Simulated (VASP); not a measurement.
Crystal: BiO.

```xyz
2
Lattice="1.9999 1.1546 3.1223 -1.9999 1.1546 3.1223 0.0000 -2.3093 3.1223" Properties=species:S:1:pos:R:3 pbc="T T T"
Bi    0.0000    0.0000    0.0681
O     0.0000    0.0000    2.5078
```

The cell comes from a database or a generator and needn't be the stable form of this composition.

```yaml
Program: VASP 6.6.1
Task: single point
Functional: PBEsol
Potentials_or_basis: VASP PAW PBE potentials, release 64 (Bi_d, O)
Cutoff: 520 eV
k_mesh: 8 × 8 × 8
Occupations: fermi-dirac, width 0.05 eV
Spin: no spin polarisation
```

On this cell: pressure -2.9 GPa; largest force 0.036 eV/Å; band gap on the k mesh none (metal or under the smearing width).

The same run follows on a disturbed copy (atoms moved at random, drawn with an rms of 0.05 Å):

```xyz
2
Lattice="1.9999 1.1546 3.1223 -1.9999 1.1546 3.1223 0.0000 -2.3093 3.1223" Properties=species:S:1:pos:R:3 pbc="T T T"
Bi   -0.0013    0.0391    0.0697
O    -0.0070    0.0260    2.5095
```

**Question.** What does the disturbed cell give?

**Answer.** The energy (extrapolated to zero smearing) moves by +0.1 meV/atom; pressure -2.9 GPa; largest force 0.040 eV/Å; band gap on the k mesh none (metal or under the smearing width).

Forces in eV/Å, atoms in the order of the input:
```
Bi  -0.006 -0.016  0.036
O    0.006  0.016 -0.036
```

Stress tensor (GPa, compression positive):
```
-3.01 -0.03 -0.04
-0.03 -2.86 -0.10
-0.04 -0.10 -2.83
```

Caveats: the PAW data sets were made with another functional, which shifts forces and pressure a little; spin-orbit coupling is left out, which moves the levels of the heavy elements; an odd number of electrons without spin polarisation forces a metal; a magnetic or distorted state may lie lower.

Run times: of two timed runs behind this (PBEsol single point; inputs of 2 atoms), the shorter took 46 s of wall time and the longer 3.4 min, on one MPI rank of Intel Xeon Platinum 8259CL (Skylake/Cascade Lake). Launch command: `mpirun -np 1 vasp_std > vasp.out`. The hosts were shared with other jobs.
